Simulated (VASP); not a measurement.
# Mg (P6_3/mmc) in VASP: further runs

One crystal, Mg, is run at these levels: PBEsol; tasks: relaxation of cell and atoms, single point.

Program: VASP 6.6.1. These are calculated values, not measurements. Logs are shortened: lines on timing, memory, paths and dates and some standing lists are left out, and cuts for length are marked.

## Step 1: Starting point

Symmetry: P6_3/mmc, No. 194, hexagonal system. The conventional cell has a = 3.209 Å, b = 3.209 Å, c = 5.210 Å, α = 90.00°, β = 90.00°, γ = 120.00°. Around Mg (site symmetry -6m2) lie 12 Mg at 3.20 to 3.21 Å.

## Step 2: Relaxation of cell and atoms, PBEsol, target pressure 18.6 GPa, at which the enthalpy is minimised

INCAR reads:

```
PREC = Accurate
ENCUT = 600
EDIFF = 1E-7
ISMEAR = 0
SIGMA = 0.1
LREAL = False
LASPH = True
NELM = 100
ALGO = Normal
ISIF = 3
LWAVE = False
LCHARG = False
GGA = PS
IBRION = 2
NSW = 80
EDIFFG = -0.05
PSTRESS = 186.0
```

KPOINTS reads:

```
regular mesh
0
Gamma
  9 9 4
```

POSCAR reads:

```
Mg
1.0
    3.2093000000      0.0000000000      0.0000000000
   -1.6046500000      2.7793353284      0.0000000000
    0.0000000000      0.0000000000      5.2103000000
Mg
2
Direct
    0.3333333333      0.6666666667      0.2500000000
    0.6666666667      0.3333333333      0.7500000000
```

Potentials or basis: VASP PAW PBE potentials, release 64 (Mg).

Launch:

```console
> cat potpaw_PBE.64/Mg/POTCAR > POTCAR
> mpirun -np 1 vasp_std > vasp.out
```

OUTCAR:

```text
PREC = Accurate
   ENCUT = 600
   EDIFF = 1E-7
   ISMEAR = 0
   LREAL = False
   LASPH = True
   NELM = 100
   ISIF = 3
   GGA = PS
   IBRION = 2
   NSW = 80
   EDIFFG = -0.05
   PSTRESS = 186.0

 ion  position               nearest neighbor table
   1  0.333  0.667  0.250-   2 3.20   2 3.20   2 3.20   2 3.20   2 3.20   2 3.20
   2  0.667  0.333  0.750-   1 3.20   1 3.20   1 3.20   1 3.20   1 3.20   1 3.20

  LATTYP: Found a hexagonal cell.
 ALAT       =     3.2093000000
 C/A-ratio  =     1.6235004518

  Lattice vectors:

 A1 = (   3.2093000000,   0.0000000000,   0.0000000000)
 A2 = (  -1.6046500000,   2.7793353284,   0.0000000000)
 A3 = (   0.0000000000,   0.0000000000,   5.2103000000)

Analysis of symmetry for initial positions (statically):
=====================================================================
 Subroutine PRICEL returns:
 Original cell was already a primitive cell.

 Routine SETGRP: Setting up the symmetry group for a
 hexagonal supercell.

 Subroutine GETGRP returns: Found 24 space group operations
 (whereof 12 operations were pure point group operations)
 out of a pool of 24 trial point group operations.

The static configuration has the point symmetry D_3d.
 The point group associated with its full space group is D_6h.

Analysis of symmetry for dynamics (positions and initial velocities):
=====================================================================
 Subroutine PRICEL returns:
 Original cell was already a primitive cell.

 Routine SETGRP: Setting up the symmetry group for a
 hexagonal supercell.

 Subroutine GETGRP returns: Found 24 space group operations
 (whereof 12 operations were pure point group operations)
 out of a pool of 24 trial point group operations.

The dynamic configuration has the point symmetry D_3d.
 The point group associated with its full space group is D_6h.

 Subroutine INISYM returns: Found 24 space group operations
 (whereof 12 operations are pure point group operations),
 and found     1 'primitive' translations

----------------------------------------------------------------------------------------

                                     Primitive cell

  volume of cell :      46.4744

  direct lattice vectors                    reciprocal lattice vectors
     3.209300000  0.000000000  0.000000000     0.311594429  0.179899127  0.000000000
    -1.604650000  2.779335328  0.000000000     0.000000000  0.359798255  0.000000000
     0.000000000  0.000000000  5.210300000     0.000000000  0.000000000  0.191927528

  length of vectors
     3.209300000  3.209300000  5.210300000     0.359798255  0.359798255  0.191927528

  position of ions in fractional coordinates (direct lattice)
     0.333333333  0.666666667  0.250000000
     0.666666667  0.333333333  0.750000000

[... 35 lines left out ...]
  0.222222 -0.000000  0.000000      6.000000
  0.333333  0.000000  0.000000      6.000000
  0.444444 -0.000000  0.000000      6.000000
  0.111111  0.111111  0.000000      6.000000
[... 16 lines left out ...]
  0.333333  0.222222  0.250000     24.000000
  0.333333  0.333333  0.250000      4.000000
 [... further k-points ...]
   k-points           NKPTS =     36   k-points in BZ     NKDIM =     36   number of bands    NBANDS=      6
   number of dos      NEDOS =    301   number of ions     NIONS =      2
   total plane-waves  NPLWV =  32928
   dimension x,y,z NGX =    28 NGY =   28 NGZ =   42
   dimension x,y,z NGXF=    56 NGYF=   56 NGZF=   84
   ions per type =               2
   NGX,Y,Z   is equivalent  to a cutoff of  14.50, 14.50, 13.40 a.u.
   NGXF,Y,Z  is equivalent  to a cutoff of  29.01, 29.01, 26.80 a.u.
 SYSTEM =  unknown system
   PREC   = accura    normal or accurate (medium, high low for compatibility)
   ISTART =      0    job   : 0-new  1-cont  2-samecut
   ICHARG =      2    charge: 1-file 2-atom 10-const
   ISPIN  =      1    spin polarized calculation?
   LNONCOLLINEAR =      F non collinear calculations
   LSORBIT =      F    spin-orbit coupling
   LASPH  =      T    aspherical Exc in radial PAW
   ENCUT  =  600.0 eV  44.10 Ry    6.64 a.u.   6.41  6.41 10.41*2*pi/ulx,y,z
   NELM   =    100;   NELMIN=  2; NELMDL= -5     # of ELM steps
   EDIFF  = 0.1E-06   stopping-criterion for ELM
   LREAL  =      F    real-space projection
   EDIFFG = -.5E-01   stopping-criterion for IOM
   NSW    =     80    number of steps for IOM
   IBRION =      2    ionic relax: 0-MD 1-quasi-New 2-CG
   NFREE  =      1    steps in history (QN), initial steepest desc. (CG)
   ISIF   =      3    stress and relaxation
   ISYM   =      2    0-nonsym 1-usesym 2-fastsym
   POTIM  = 0.5000    time-step for ionic-motion
   TEBEG  =    0.0;   TEEND  =   0.0 temperature during run
   PSTRESS=  186.0 pullay stress
   NELECT =       4.0000    total number of electrons
   NUPDOWN=      -1.0000    fix difference up-down
   EMIN   =  10.00;   EMAX   =-10.00  energy-range for DOS
   EFERMI =   0.00;   METHOD = LEGACY
   ISMEAR =     0;   SIGMA  =   0.10  broadening in eV -4-tet -1-fermi 0-gaus
   EFERMI_NEDOS =   21; number of points for ismear=-14 and -15
   IALGO  =     38    algorithm
   IMIX   =      4    mixing-type and parameters
     AMIX     =   0.40;   BMIX     =  1.00
     AMIX_MAG =   1.60;   BMIX_MAG =  1.00
  volume/ion in A,a.u.               =      23.24       156.81
  Fermi-wavevector in a.u.,A,eV,Ry     =   0.722809  1.365911  7.108401  0.522453
  Thomas-Fermi vector in A             =   1.812866
   LORBIT       =      0    0 simple, 1 ext, 2 COOP (PROOUT), +10 PAW based schemes
   GGA     = PS    functional components
   LHFCALC =     F    Hartree Fock is set to
   AEXX    =    0.0000 exact exchange contribution
   IVDW    =     0    specifies the selected vdW correction
   LEPSILON=     F    determine dielectric tensor
   LRPA    =     F    only Hartree local field effects (RPA)
 conjugate gradient relaxation of ions
 non-spin polarized calculation
 Gauss-broadening in eV      SIGMA  =   0.10
  energy-cutoff  :      600.00
  volume of cell :       46.47
 maximum number of plane-waves:      1567
 NGX is ok and might be reduce to    28
   NGX = 13   NGY = 13   NGZ = 21

--------------------------------------- Ionic step        1  -------------------------------------------

 number of electron       4.0000000 magnetization

 Free energy of the ion-electron system (eV)
  ---------------------------------------------------
  ext. energy  EPLUGINS =         0.00000000
  ---------------------------------------------------
  free energy    TOTEN  =        -3.44142660 eV

  energy without entropy =       -3.43626770  energy(sigma->0) =       -3.43884715

 E-fermi :   2.4264     XC(G=0):  -8.4956

 val. band max:        2.4083348678   @ k =   0.2222   0.1111   0.0000
 cond. band min:       2.5750423106   @ k =   0.4444  -0.0000   0.2500
 fundamental gap:      0.1667074428
 Fermi energy:         2.4263552826
[... 516 lines left out ...]
--------------------------------------- Ionic step        3  -------------------------------------------

 number of electron       4.0000000 magnetization

 Free energy of the ion-electron system (eV)
  ---------------------------------------------------
  ext. energy  EPLUGINS =         0.00000000
  ---------------------------------------------------
  free energy    TOTEN  =        -2.93966436 eV

  energy without entropy =       -2.93582218  energy(sigma->0) =       -2.93774327

 E-fermi :   4.2018     XC(G=0):  -9.5350

 val. band max:        4.1867789410   @ k =   0.4444   0.1111   0.5000
 cond. band min:       4.2103838178   @ k =   0.2222  -0.0000   0.0000
 fundamental gap:      0.0236048768
 Fermi energy:         4.2017966080
[... 249 lines left out ...]
  energy  without entropy=       -2.9358221837  energy(sigma->0) =       -2.93774327

  enthalpy is  TOTEN    =         1.0059552968 eV   P V=        3.9456196527

 reached required accuracy - stopping structural energy minimisation
```

CONTCAR:

```text
Mg
   1.00000000000000
     2.8923395658067426    0.0000000000000000    0.0000000000000000
    -1.4461697829033713    2.5048395403903103    0.0000000000000000
     0.0000000000000000    0.0000000000000000    4.6911969628551526
  Mg
     2
Direct
     0.3333333332999970    0.6666666667000030    0.2500000000000000
     0.6666666667000030    0.3333333332999970    0.7500000000000000

  0.00000000E+00  0.00000000E+00  0.00000000E+00
  0.00000000E+00  0.00000000E+00  0.00000000E+00
```

Wall time 17 s (1 thread of Intel Xeon Platinum 8488C (Sapphire Rapids), shared host); peak memory 0.18 GiB.

What came out:

| Property | Result |
| --- | --- |
| Free energy | -2.9397 eV |
| Relaxed volume | 16.99 Å³/atom |
| Relaxed cell | a = 2.892 Å, b = 2.892 Å, c = 4.691 Å, α = 90.00°, β = 90.00°, γ = 120.00° |
| Space group after relaxing (to 0.05 Å) | P6_3/mmc (No. 194) |
| Energy change on relaxing (the enthalpy is what falls) | +250.9 meV/atom |
| Ionic steps | 3 |
| Pressure after relaxing | 18.5 GPa |
| Band gap on the k mesh | none (metal or under the smearing width) |

Step by step:
```csv
step,energy change (eV),largest force (eV/Å),pressure (GPa),volume (Å³)
1,0.0000,0.0000,-1.11,46.47
2,1.1877,0.0000,35.21,29.78
3,0.5018,0.0000,18.50,33.99
```

Final structure:
```cif
data_structure
_symmetry_space_group_name_H-M 'P 1'
_symmetry_Int_Tables_number 1
_cell_length_a 2.8923
_cell_length_b 2.8923
_cell_length_c 4.6912
_cell_angle_alpha 90.000
_cell_angle_beta 90.000
_cell_angle_gamma 120.000
_cell_volume 33.99
loop_
_atom_site_label
_atom_site_type_symbol
_atom_site_fract_x
_atom_site_fract_y
_atom_site_fract_z
_atom_site_occupancy
Mg1 Mg 0.33333 0.66667 0.25000 1
Mg2 Mg 0.66667 0.33333 0.75000 1
```

Levels at points of the mesh, in eV from the Fermi level:
| k point | band 1 | band 2 | band 3 | band 4 | band 5 |
| --- | --- | --- | --- | --- | --- |
| (0.00, 0.00, 0.00) | -8.17 | -2.02 | -1.06 | 12.91 | 12.91 |
| (0.00, 0.00, 0.50) | -6.47 | -6.47 | 6.17 | 6.17 | 13.69 |

Caveat: the cell is relaxed towards a set pressure, so the enthalpy falls and the energy may rise; the volume moved by over 15 % at a fixed basis, so the end points are rough; the PAW data sets were made with another functional, which shifts forces and pressure a little; the relaxation stopped at a loose force limit of 0.05 eV/Å, so its end isn't a converged minimum.

## Step 3: Single point, PBEsol

This run uses another cell than the first one, of 16.93 Å³/atom, 0.729 times its volume.

INCAR reads:

```
ALGO = Normal ; EDIFF = 1E-7
ENCUT = 520 ; GGA = PS
ISIF = 2 ; ISMEAR = -1
LASPH = True ; LCHARG = True
LELF = True ; LREAL = False
LVHAR = True ; LWAVE = False
NBANDS = 9 ; NELM = 80
PREC = Accurate ; SIGMA = 0.1
```

KPOINTS reads:

```
k-points
0
Gamma
  18 18 10
```

POSCAR reads:

```
Mg
1.0
    2.8917465766      0.0000000000      0.0000000000
   -1.4458732883      2.5043259966      0.0000000000
    0.0000000000      0.0000000000      4.6753946079
Mg
2
Direct
    0.3333333333      0.6666666667      0.2500000000
    0.6666666667      0.3333333333      0.7500000000
```

Potentials or basis: VASP PAW PBE potentials, release 64 (Mg).

Launch:

```console
> cat potpaw_PBE.64/Mg/POTCAR > POTCAR
> mpirun -np 1 vasp_std > vasp.out
```

OUTCAR:

```text
EDIFF = 1E-7
   ENCUT = 520
   GGA = PS
   ISIF = 2
   ISMEAR = -1
   LASPH = True
   LREAL = False
   NELM = 80
   PREC = Accurate

 ion  position               nearest neighbor table
   1  0.333  0.667  0.250-   2 2.87   2 2.87   2 2.87   2 2.87   2 2.87   2 2.87
   2  0.667  0.333  0.750-   1 2.87   1 2.87   1 2.87   1 2.87   1 2.87   1 2.87

  LATTYP: Found a hexagonal cell.
 ALAT       =     2.8917465766
 C/A-ratio  =     1.6168064815

  Lattice vectors:

[... 475 lines left out ...]

 [... further k-points ...]

------------------------ aborting loop because EDIFF is reached ----------------------------------------

  FORCE on cell =-STRESS in cart. coord.  units (eV):
  Direction    XX          YY          ZZ          XY          YZ          ZX
  --------------------------------------------------------------------------------------
  -------------------------------------------------------------------------------------
  Total        3.9853368      3.9853368      3.9848788      0.0000000     -0.0000000      0.0000000
  in kB      188.5846080    188.5846080    188.5629376      0.0000000     -0.0000000      0.0000000
  external PRESSURE =     188.5773845 kB  Pullay stress =       0.0000000 kB

 VOLUME and BASIS-vectors are now :
 -----------------------------------------------------------------------------
  energy-cutoff  :      520.00
  volume of cell :       33.86
      direct lattice vectors                 reciprocal lattice vectors
     2.891746577  0.000000000  0.000000000     0.345811769  0.199654518  0.000000000
    -1.445873288  2.504325997  0.000000000     0.000000000  0.399309036  0.000000000
     0.000000000  0.000000000  4.675394608     0.000000000  0.000000000  0.213885690

 POSITION                                       TOTAL-FORCE (eV/Angst)
 -----------------------------------------------------------------------------------
     -0.00000      1.66955      1.16885         0.000000      0.000000      0.000000
      1.44587      0.83478      3.50655        -0.000000      0.000000      0.000000
 -----------------------------------------------------------------------------------
    total drift:                               -0.000000      0.000000     -0.000000

  FREE ENERGIE OF THE ION-ELECTRON SYSTEM (eV)
  ---------------------------------------------------
  free  energy   TOTEN  =        -2.9416559925 eV

  energy  without entropy=       -2.9210716237  energy(sigma->0) =       -2.93136381
```

stdout:

```text
POSCAR found type information on POSCAR Mg
 POSCAR found :  1 types and       2 ions
 scaLAPACK will be used
 -----------------------------------------------------------------------------
|                                                                             |
|                                                                             |
|     You enforced a specific xc type in the INCAR file but a different       |
|     I HOPE YOU KNOW WHAT YOU ARE DOING!                                     |
|                                                                             |
 -----------------------------------------------------------------------------

 LDA part: xc-table for (Slater+PW92), standard interpolation
 POSCAR, INCAR and KPOINTS ok, starting setup
 FFT: planning ... GRIDC
 FFT: planning ... GRID_SOFT
 FFT: planning ... GRID
 WAVECAR not read
 entering main loop
```

Run time: 23 s. Hardware: 1 thread of Intel Xeon Platinum 8488C (Sapphire Rapids), shared host; peak memory 0.19 GiB.

Results:

* Free energy: -2.9417 eV
* Pressure: 18.9 GPa
* Band gap on the k mesh: none (metal or under the smearing width)

Levels at points of the mesh, in eV from the Fermi level:
| k point | band 1 | band 2 | band 3 | band 4 | band 5 | band 6 |
| --- | --- | --- | --- | --- | --- | --- |
| (0.00, 0.00, 0.00) | -8.34 | -2.16 | -1.19 | 12.74 | 12.74 | 13.53 |
| (0.50, 0.00, 0.00) | -2.71 | -2.42 | 3.12 | 3.19 | 4.29 | 4.42 |
| (0.00, 0.00, 0.50) | -6.63 | -6.63 | 6.08 | 6.08 | 13.52 | 13.52 |
| (0.50, 0.00, 0.50) | -1.44 | -1.44 | -0.38 | -0.38 | 9.08 | 9.08 |

Caveat: so large a pressure means that the cell lies far from this level's equilibrium, or that cutoff or potentials fall short; the potentials were made for another functional, which shifts forces and pressure.
